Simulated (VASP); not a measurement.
# VASP 6.6.1 run: CaC$_{2}$

INCAR

```
LCHARG = .FALSE.
NELM = 73
NBANDS = 16
LASPH = .TRUE.
EDIFF = 1E-7
LREAL = .FALSE.
IBRION = -1
METAGGA = TPSS
NELECT = 18.5
ENCUT = 520
SIGMA = 0.02
LWAVE = .FALSE.
ISPIN = 2
PREC = Accurate
NSW = 0
ISIF = 2
ISMEAR = -1
MAGMOM = 2 2 2
```

KPOINTS

```
KPOINTS created by Atomic Simulation Environment
0
Gamma
10 10 10
0 0 0
```

POSCAR

```
Ca C
 1.0000000000000000
    -1.8344651022000000    1.8344651022000000    3.1964262264999999
     1.8344651022000000   -1.8344651022000000    3.1964262264999999
     1.8344651022000000    1.8344651022000000   -3.1964262264999999
 Ca  C
   1   2
Cartesian
  0.0000000000000000 -0.0000000000000000  0.0000000000000000
 -0.0000000000000001  0.0000000000000001  3.8210346501062977
  0.0000000000000000 -0.0000000000000000  2.5718178028937024
```

The recommended PBE PAW datasets give the neutral cell 18 valence electrons.

Command

```
mpirun -np 1 vasp_std
```

OSZICAR

```
N       E                     dE             d eps       ncg     rms          rms(c)
DAV:   1     0.106714943914E+03    0.10671E+03   -0.94589E+03  6528   0.111E+03
DAV:   2    -0.288145161504E+02   -0.13553E+03   -0.13021E+03  8464   0.283E+02
DAV:   3    -0.340672396507E+02   -0.52527E+01   -0.52300E+01  8768   0.560E+01
DAV:   4    -0.342825260572E+02   -0.21529E+00   -0.21509E+00  9688   0.913E+00
DAV:   5    -0.342855329106E+02   -0.30069E-02   -0.30065E-02  8376   0.104E+00    0.159E+01
DAV:   6    -0.283782226829E+02    0.59073E+01   -0.16803E+01  8840   0.420E+01    0.696E+00
DAV:   7    -0.281373576356E+02    0.24087E+00   -0.21702E+00  8664   0.101E+01    0.388E+00
DAV:   8    -0.279410296736E+02    0.19633E+00   -0.21678E+00  8336   0.821E+00    0.162E+00
DAV:   9    -0.279219225008E+02    0.19107E-01   -0.32106E-01  7904   0.406E+00    0.101E+00
DAV:  10    -0.279256734253E+02   -0.37509E-02   -0.25767E-02 10408   0.131E+00    0.374E-01
DAV:  11    -0.279263013078E+02   -0.62788E-03   -0.54525E-03  9664   0.571E-01    0.155E-01
DAV:  12    -0.279264416355E+02   -0.14033E-03   -0.96912E-04  9592   0.199E-01    0.110E-01
DAV:  13    -0.279263049104E+02    0.13673E-03   -0.13056E-04  9192   0.801E-02    0.572E-02
DAV:  14    -0.279262802287E+02    0.24682E-04   -0.15187E-04  9472   0.632E-02    0.218E-02
DAV:  15    -0.279262776282E+02    0.26005E-05   -0.62731E-05  9440   0.447E-02    0.567E-03
DAV:  16    -0.279262801922E+02   -0.25640E-05   -0.29351E-06  9584   0.136E-02    0.270E-03
DAV:  17    -0.279262802975E+02   -0.10522E-06   -0.80696E-07  7712   0.808E-03    0.111E-03
DAV:  18    -0.279262802665E+02    0.30935E-07   -0.14458E-07  7136   0.311E-03
   1 F= -.27926280E+02 E0= -.27925835E+02  d E =-.890598E-03  mag=    -0.0000
```

It converged. Results: pressure 17.3 GPa; largest force 2.17 eV/Å; magnetic moment of the cell 0.00 μB.

The cell is charged and sits in a uniform background.

On sound settings PBE gives a gap of 0.78 eV on its mesh and a pressure of 8.7 GPa for the intended cell.

The run took about 6.5 min on one core of a shared host (Intel Xeon Platinum 8488C) and held 0.29 GiB at most.
